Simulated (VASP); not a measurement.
# ScClO (P4/nmm) in VASP: notebook

The runs below take ScClO through single point, with r2SCAN.

All numbers are computed with VASP 6.6.1; they aren't measurements. Logs are shortened: lines on timing, memory, paths and dates and some standing lists are left out, and cuts for length are marked.

## 1. The cell of the first run

Symmetry: P4/nmm, No. 129, tetragonal system. Conventional cell: a = 3.571 Å, b = 3.571 Å, c = 7.956 Å, α = 90.00°, β = 90.00°, γ = 90.00°. Sc (site symmetry 4mm) has 4 O at 2.08 Å within 2.8 Å. Within 3.9 Å of Cl (site symmetry 4mm) lie 5 Sc at 2.94 to 3.64 Å and 4 O at 3.13 Å and 8 Cl at 3.57 to 3.78 Å. Within 2.8 Å of O (site symmetry -4m2) lie 4 Sc at 2.08 Å and 4 O at 2.53 Å.

## 2. Single point, r2SCAN

Contents of POSCAR:

```
ScClO
1.0
    3.5713700000      0.0000000000      0.0000000000
    0.0000000000      3.5713700000      0.0000000000
    0.0000000000      0.0000000000      7.9561300000
Sc Cl O
2 2 2
Direct
    0.0000000000      0.5000000000      0.1345630000
    0.5000000000      0.0000000000      0.8654370000
    0.0000000000      0.5000000000      0.6766410000
    0.5000000000      0.0000000000      0.3233590000
    0.5000000000      0.5000000000      0.0000000000
    0.0000000000      0.0000000000      0.0000000000
```

Contents of INCAR.step1:

```
PREC = Accurate ; ENCUT = 520
ISMEAR = 0 ; SIGMA = 0.01
LREAL = F ; LASPH = T
NELM = 80 ; NBANDS = 33
GGA = PE ; ALGO = Normal
EDIFF = 1E-4 ; LWAVE = T
LCHARG = F
```

Contents of INCAR.step2:

```
PREC = Accurate ; ENCUT = 520
EDIFF = 1E-7 ; ISMEAR = 0
SIGMA = 0.01 ; LREAL = F
LASPH = T ; NELM = 80
ALGO = Normal ; ISIF = 2
LWAVE = F ; LCHARG = F
METAGGA = R2SCAN ; LMIXTAU = T
NBANDS = 33 ; ISTART = 1
```

Contents of KPOINTS:

```
Automatic mesh
0
Gamma
  2 2 1
```

Potentials or basis: VASP PAW PBE potentials, release 64 (Sc_sv, Cl, O).

Launch:

```console
$ cat potpaw_PBE.64/Sc_sv/POTCAR potpaw_PBE.64/Cl/POTCAR potpaw_PBE.64/O/POTCAR > POTCAR
$ cp INCAR.step1 INCAR
$ mpirun -np 1 vasp_std > vasp.out
$ cp INCAR.step2 INCAR
$ mpirun -np 1 vasp_std > vasp.out
```

OUTCAR:

```text
PREC = Accurate
   ENCUT = 520
   EDIFF = 1E-7
   ISMEAR = 0
   LREAL = F
   LASPH = T
   NELM = 80
   ISIF = 2
   METAGGA = R2SCAN
   ISTART = 1

 ion  position               nearest neighbor table
   1  0.000  0.500  0.135-   5 2.08   6 2.08   6 2.08   5 2.08   4 2.94   4 2.94   4 2.94   4 2.94
                             2 3.31   2 3.31   2 3.31   2 3.31
   2  0.500  0.000  0.865-   5 2.08   6 2.08   5 2.08   6 2.08   3 2.94   3 2.94   3 2.94   3 2.94
                             1 3.31   1 3.31   1 3.31   1 3.31
   3  0.000  0.500  0.677-   2 2.94   2 2.94   2 2.94   2 2.94
   4  0.500  0.000  0.323-   1 2.94   1 2.94   1 2.94   1 2.94
   5  0.500  0.500  0.000-   1 2.08   2 2.08   2 2.08   1 2.08
   6  0.000  0.000  0.000-   1 2.08   2 2.08   1 2.08   2 2.08

  LATTYP: Found a simple tetragonal cell.
 ALAT       =     3.5713700000
 C/A-ratio  =     2.2277529351

  Lattice vectors:

 A1 = (   3.5713700000,   0.0000000000,   0.0000000000)
 A2 = (   0.0000000000,   3.5713700000,   0.0000000000)
 A3 = (   0.0000000000,   0.0000000000,   7.9561300000)

Analysis of symmetry for initial positions (statically):
=====================================================================
 Subroutine PRICEL returns:
 Original cell was already a primitive cell.

 Routine SETGRP: Setting up the symmetry group for a
 simple tetragonal supercell.

 Subroutine GETGRP returns: Found 16 space group operations
 (whereof  8 operations were pure point group operations)
 out of a pool of 16 trial point group operations.

The static configuration has the point symmetry D_2d.
 The point group associated with its full space group is D_4h.

Analysis of symmetry for dynamics (positions and initial velocities):
=====================================================================
 Subroutine PRICEL returns:
 Original cell was already a primitive cell.

 Routine SETGRP: Setting up the symmetry group for a
 simple tetragonal supercell.

 Subroutine GETGRP returns: Found 16 space group operations
 (whereof  8 operations were pure point group operations)
 out of a pool of 16 trial point group operations.

The dynamic configuration has the point symmetry D_2d.
 The point group associated with its full space group is D_4h.

 Subroutine INISYM returns: Found 16 space group operations
 (whereof  8 operations are pure point group operations),
 and found     1 'primitive' translations

----------------------------------------------------------------------------------------

[... 81 lines left out ...]
   NSW    =      0    number of steps for IOM
   IBRION =     -1    ionic relax: 0-MD 1-quasi-New 2-CG
   NFREE  =      0    steps in history (QN), initial steepest desc. (CG)
   ISIF   =      2    stress and relaxation
   ISYM   =      2    0-nonsym 1-usesym 2-fastsym
   POTIM  = 0.5000    time-step for ionic-motion
   TEBEG  =    0.0;   TEEND  =   0.0 temperature during run
   PSTRESS=    0.0 pullay stress
   NELECT =      48.0000    total number of electrons
   NUPDOWN=      -1.0000    fix difference up-down
   EMIN   =  10.00;   EMAX   =-10.00  energy-range for DOS
   EFERMI =   0.00;   METHOD = LEGACY
   ISMEAR =     0;   SIGMA  =   0.01  broadening in eV -4-tet -1-fermi 0-gaus
   EFERMI_NEDOS =   21; number of points for ismear=-14 and -15
   IALGO  =     38    algorithm
   IMIX   =      4    mixing-type and parameters
     AMIX     =   0.40;   BMIX     =  1.00
     AMIX_MAG =   1.60;   BMIX_MAG =  1.00
  volume/ion in A,a.u.               =      16.91       114.13
  Fermi-wavevector in a.u.,A,eV,Ry     =   1.275552  2.410443 22.137115  1.627032
  Thomas-Fermi vector in A             =   2.408258
   LORBIT       =      0    0 simple, 1 ext, 2 COOP (PROOUT), +10 PAW based schemes
   METAGGA = R2SCAN    functional components
   LHFCALC =     F    Hartree Fock is set to
   AEXX    =    0.0000 exact exchange contribution
   IVDW    =     0    specifies the selected vdW correction
   LEPSILON=     F    determine dielectric tensor
   LRPA    =     F    only Hartree local field effects (RPA)
 non-spin polarized calculation
 Gauss-broadening in eV      SIGMA  =   0.01
  energy-cutoff  :      520.00
  volume of cell :      101.48
 maximum number of plane-waves:      2740
 NGX is ok and might be reduce to    28
   NGX = 13   NGY = 13   NGZ = 29

 number of electron      48.0000010 magnetization

 Free energy of the ion-electron system (eV)
  ---------------------------------------------------
  ext. energy  EPLUGINS =         0.00000000
  ---------------------------------------------------
  free energy    TOTEN  =       -65.37753333 eV

  energy without entropy =      -65.37753333  energy(sigma->0) =      -65.37753333

 E-fermi :   1.5537     XC(G=0): -10.2860

 val. band max:        1.5007228711   @ k =   0.0000   0.0000   0.0000
 cond. band min:       6.0799905949   @ k =   0.0000   0.0000   0.0000
 fundamental gap:      4.5792677238
 Fermi energy:         1.5536671301

 k-point     1 :       0.0000    0.0000    0.0000
  band No.  band energies     occupation
      1     -48.3679      2.00000
      2     -48.3205      2.00000
      3     -26.3196      2.00000
      4     -25.9866      2.00000
      5     -25.9736      2.00000
      6     -25.9736      2.00000
[... 97 lines left out ...]
     32       7.3719      0.00000
     33       8.6310      0.00000

------------------------ aborting loop because EDIFF is reached ----------------------------------------

  FORCE on cell =-STRESS in cart. coord.  units (eV):
  Direction    XX          YY          ZZ          XY          YZ          ZX
  --------------------------------------------------------------------------------------
  -------------------------------------------------------------------------------------
  Total        0.5853088      0.5853088     -2.2199338      0.0000000      0.0000000     -0.0000000
  in kB        9.2411088      9.2411088    -35.0492755      0.0000000      0.0000000     -0.0000000
  external PRESSURE =      -5.5223527 kB  Pullay stress =       0.0000000 kB

 VOLUME and BASIS-vectors are now :
 -----------------------------------------------------------------------------
  energy-cutoff  :      520.00
  volume of cell :      101.48
      direct lattice vectors                 reciprocal lattice vectors
     3.571370000  0.000000000  0.000000000     0.280004592  0.000000000  0.000000000
     0.000000000  3.571370000  0.000000000     0.000000000  0.280004592  0.000000000
     0.000000000  0.000000000  7.956130000     0.000000000  0.000000000  0.125689248

 POSITION                                       TOTAL-FORCE (eV/Angst)
 -----------------------------------------------------------------------------------
      0.00000      1.78568      1.07060         0.000000      0.000000     -0.161507
      1.78568      0.00000      6.88553        -0.000000      0.000000      0.161507
      0.00000      1.78568      5.38344         0.000000      0.000000      0.237315
      1.78568      0.00000      2.57269        -0.000000      0.000000     -0.237315
      1.78568      1.78568      0.00000         0.000000      0.000000      0.000000
      0.00000      0.00000      0.00000         0.000000     -0.000000      0.000000
 -----------------------------------------------------------------------------------
    total drift:                                0.000000      0.000000     -0.000000

  FREE ENERGIE OF THE ION-ELECTRON SYSTEM (eV)
  ---------------------------------------------------
  free  energy   TOTEN  =       -65.3775333276 eV

  energy  without entropy=      -65.3775333276  energy(sigma->0) =      -65.37753333
```

OUTCAR.step1:

```text
PREC = Accurate
   ENCUT = 520
   ISMEAR = 0
   LREAL = F
[... 326 lines left out ...]
      0.00000      1.78568      5.38344        -0.000000     -0.000000      0.179660
      1.78568      0.00000      2.57269         0.000000      0.000000     -0.179660
      1.78568      1.78568      0.00000         0.000000      0.000000      0.000000
      0.00000      0.00000      0.00000        -0.000000     -0.000000      0.000000
 -----------------------------------------------------------------------------------
    total drift:                                0.000000      0.000000     -0.000000

  FREE ENERGIE OF THE ION-ELECTRON SYSTEM (eV)
  ---------------------------------------------------
  free  energy   TOTEN  =       -42.7048290237 eV

  energy  without entropy=      -42.7048290237  energy(sigma->0) =      -42.70482902
```

OSZICAR.step1:

```text
N       E                     dE             d eps       ncg     rms          rms(c)
DAV:   1     0.728427331065E+03    0.72843E+03   -0.21635E+04   198   0.147E+03
DAV:   2     0.865283236234E+02   -0.64190E+03   -0.61984E+03   214   0.496E+02
DAV:   3    -0.454544749442E+02   -0.13198E+03   -0.12495E+03   329   0.193E+02
DAV:   4    -0.536207119476E+02   -0.81662E+01   -0.81296E+01   316   0.559E+01
DAV:   5    -0.537136555227E+02   -0.92944E-01   -0.92895E-01   308   0.787E+00    0.210E+01
DAV:   6    -0.429111053295E+02    0.10803E+02   -0.43138E+01   323   0.545E+01    0.814E+00
DAV:   7    -0.428512247240E+02    0.59881E-01   -0.29389E+00   307   0.117E+01    0.518E+00
DAV:   8    -0.427342795608E+02    0.11695E+00   -0.10233E+00   284   0.682E+00    0.143E+00
DAV:   9    -0.427037985065E+02    0.30481E-01   -0.95952E-02   292   0.247E+00    0.571E-01
DAV:  10    -0.427053313002E+02   -0.15328E-02   -0.47284E-02   324   0.166E+00    0.329E-01
DAV:  11    -0.427045033760E+02    0.82792E-03   -0.53655E-03   300   0.498E-01    0.120E-01
DAV:  12    -0.427047966568E+02   -0.29328E-03   -0.10617E-03   227   0.205E-01    0.418E-02
DAV:  13    -0.427048290237E+02   -0.32367E-04   -0.10788E-04   177   0.120E-01
   1 F= -.42704829E+02 E0= -.42704829E+02  d E =-.909484E-14
```

Wall time 2.9 min (1 thread of Intel Xeon 8259CL, shared host); peak memory 0.22 GiB.

Results:

* Free energy: -65.3775 eV
* Pressure: -0.6 GPa
* Largest force: 0.237 eV/Å
* Band gap on the k mesh: 4.58 eV

Forces in eV/Å, atoms in the order of the input:
```
Sc   0.000  0.000 -0.162
Sc   0.000  0.000  0.162
Cl   0.000  0.000  0.237
Cl   0.000  0.000 -0.237
O    0.000  0.000  0.000
O    0.000  0.000  0.000
```

Stress tensor (GPa, compression positive):
```
 0.92  0.00  0.00
 0.00  0.92  0.00
 0.00  0.00 -3.50
```

Levels at points of the mesh, in eV from the valence-band top:
| k point | band 22 | band 23 | band 24 | band 25 | band 26 | band 27 |
| --- | --- | --- | --- | --- | --- | --- |
| (0.00, 0.00, 0.00) | -0.09 | -0.09 | 0.00 | 4.58 | 4.73 | 4.81 |
| (0.50, 0.00, 0.00) | -0.98 | -0.56 | -0.56 | 4.85 | 4.85 | 5.08 |
| (0.50, 0.50, 0.00) | -0.86 | -0.59 | -0.59 | 4.65 | 4.65 | 5.46 |

Caveat: the k points lie up to 0.88 Å⁻¹ apart, too coarse for converged energies, forces and pressures; the PAW data sets were made with another functional, which shifts forces and pressure a little.

## 3. Single point, r2SCAN

POSCAR is that of step 2.

Contents of INCAR.step1:

```
ALGO = Normal ; EDIFF = 1E-4
ENCUT = 520 ; GGA = PE
ISMEAR = 0 ; LASPH = True
LCHARG = False ; LREAL = False
LWAVE = True ; NBANDS = 33
NELM = 80 ; PREC = Accurate
SIGMA = 0.01
```

Contents of INCAR.step2:

```
ALGO = Normal ; EDIFF = 1E-6
ENCUT = 520 ; ISIF = 2
ISMEAR = 0 ; ISTART = 1
LASPH = True ; LCHARG = False
LMIXTAU = True ; LREAL = False
LWAVE = False ; METAGGA = R2SCAN
NBANDS = 33 ; NELM = 80
PREC = Accurate ; SIGMA = 0.01
```

Contents of KPOINTS:

```
k-points
0
Gamma
  3 3 2
```

Potentials or basis: VASP PAW PBE potentials, release 64 (Sc_sv, Cl, O).

Launch:

```console
$ cat potpaw_PBE.64/Sc_sv/POTCAR potpaw_PBE.64/Cl/POTCAR potpaw_PBE.64/O/POTCAR > POTCAR
$ cp INCAR.step1 INCAR
$ mpirun -np 1 vasp_std > vasp.out
$ cp INCAR.step2 INCAR
$ mpirun -np 1 vasp_std > vasp.out
```

OUTCAR:

```text
EDIFF = 1E-6
   ENCUT = 520
   ISIF = 2
   ISMEAR = 0
   ISTART = 1
   LASPH = True
   LREAL = False
   METAGGA = R2SCAN
   NELM = 80
   PREC = Accurate

 ion  position               nearest neighbor table
   1  0.000  0.500  0.135-   5 2.08   6 2.08   6 2.08   5 2.08   4 2.94   4 2.94   4 2.94   4 2.94
                             2 3.31   2 3.31   2 3.31   2 3.31
   2  0.500  0.000  0.865-   5 2.08   6 2.08   5 2.08   6 2.08   3 2.94   3 2.94   3 2.94   3 2.94
                             1 3.31   1 3.31   1 3.31   1 3.31
   3  0.000  0.500  0.677-   2 2.94   2 2.94   2 2.94   2 2.94
   4  0.500  0.000  0.323-   1 2.94   1 2.94   1 2.94   1 2.94
   5  0.500  0.500  0.000-   1 2.08   2 2.08   2 2.08   1 2.08
   6  0.000  0.000  0.000-   1 2.08   2 2.08   1 2.08   2 2.08

  LATTYP: Found a simple tetragonal cell.
 ALAT       =     3.5713700000
 C/A-ratio  =     2.2277529351

  Lattice vectors:

 A1 = (   3.5713700000,   0.0000000000,   0.0000000000)
 A2 = (   0.0000000000,   3.5713700000,   0.0000000000)
 A3 = (   0.0000000000,   0.0000000000,   7.9561300000)
[... 166 lines left out ...]

 E-fermi :   1.5414     XC(G=0): -10.3027

 val. band max:        1.4589095352   @ k =   0.0000   0.0000   0.0000
 cond. band min:       5.8820625313   @ k =   0.3333   0.3333   0.0000
 fundamental gap:      4.4231529960
 Fermi energy:         1.5414438477

 k-point     1 :       0.0000    0.0000    0.0000
  band No.  band energies     occupation
      1     -48.3868      2.00000
      2     -48.3392      2.00000
      3     -26.3295      2.00000
      4     -25.9962      2.00000
      5     -25.9962      2.00000
      6     -25.9959      2.00000
[... 205 lines left out ...]
     32       7.5688      0.00000
     33       8.1420      0.00000

------------------------ aborting loop because EDIFF is reached ----------------------------------------

  FORCE on cell =-STRESS in cart. coord.  units (eV):
  Direction    XX          YY          ZZ          XY          YZ          ZX
  --------------------------------------------------------------------------------------
  -------------------------------------------------------------------------------------
  Total       -0.9196521     -0.9196521     -1.2923818      0.0000000      0.0000000      0.0000000
  in kB      -14.5198647    -14.5198647    -20.4046829      0.0000000      0.0000000      0.0000000
  external PRESSURE =     -16.4814708 kB  Pullay stress =       0.0000000 kB

 VOLUME and BASIS-vectors are now :
 -----------------------------------------------------------------------------
  energy-cutoff  :      520.00
  volume of cell :      101.48
      direct lattice vectors                 reciprocal lattice vectors
     3.571370000  0.000000000  0.000000000     0.280004592  0.000000000  0.000000000
     0.000000000  3.571370000  0.000000000     0.000000000  0.280004592  0.000000000
     0.000000000  0.000000000  7.956130000     0.000000000  0.000000000  0.125689248

 POSITION                                       TOTAL-FORCE (eV/Angst)
 -----------------------------------------------------------------------------------
      0.00000      1.78568      1.07060        -0.000000      0.000000     -0.194858
      1.78568      0.00000      6.88553        -0.000000     -0.000000      0.194858
      0.00000      1.78568      5.38344        -0.000000      0.000000      0.152050
      1.78568      0.00000      2.57269         0.000000     -0.000000     -0.152050
      1.78568      1.78568      0.00000         0.000000     -0.000000     -0.000000
      0.00000      0.00000      0.00000        -0.000000      0.000000     -0.000000
 -----------------------------------------------------------------------------------
    total drift:                                0.000000      0.000000     -0.000000

  FREE ENERGIE OF THE ION-ELECTRON SYSTEM (eV)
  ---------------------------------------------------
  free  energy   TOTEN  =       -65.7556224480 eV

  energy  without entropy=      -65.7556224480  energy(sigma->0) =      -65.75562245
```

Wall time 3.2 min (1 thread of Intel Xeon 8259CL, shared host); peak memory 0.22 GiB.

Results:

| Item | Value |
| --- | --- |
| Free energy | -65.7556 eV |
| Pressure | -1.6 GPa |
| Largest force | 0.195 eV/Å |
| Band gap on the k mesh | 4.42 eV (least direct gap 4.60 eV) |

Forces on the atoms (eV/Å):
```
Sc   0.000  0.000 -0.195
Sc   0.000  0.000  0.195
Cl   0.000  0.000  0.152
Cl   0.000  0.000 -0.152
O    0.000  0.000  0.000
O    0.000  0.000  0.000
```

Stress tensor (GPa, compression positive):
```
-1.45  0.00  0.00
 0.00 -1.45  0.00
 0.00  0.00 -2.04
```

Caveat: the k points lie up to 0.59 Å⁻¹ apart; the PAW data sets were made with another functional, which shifts forces and pressure a little. A k mesh can miss the band edges.
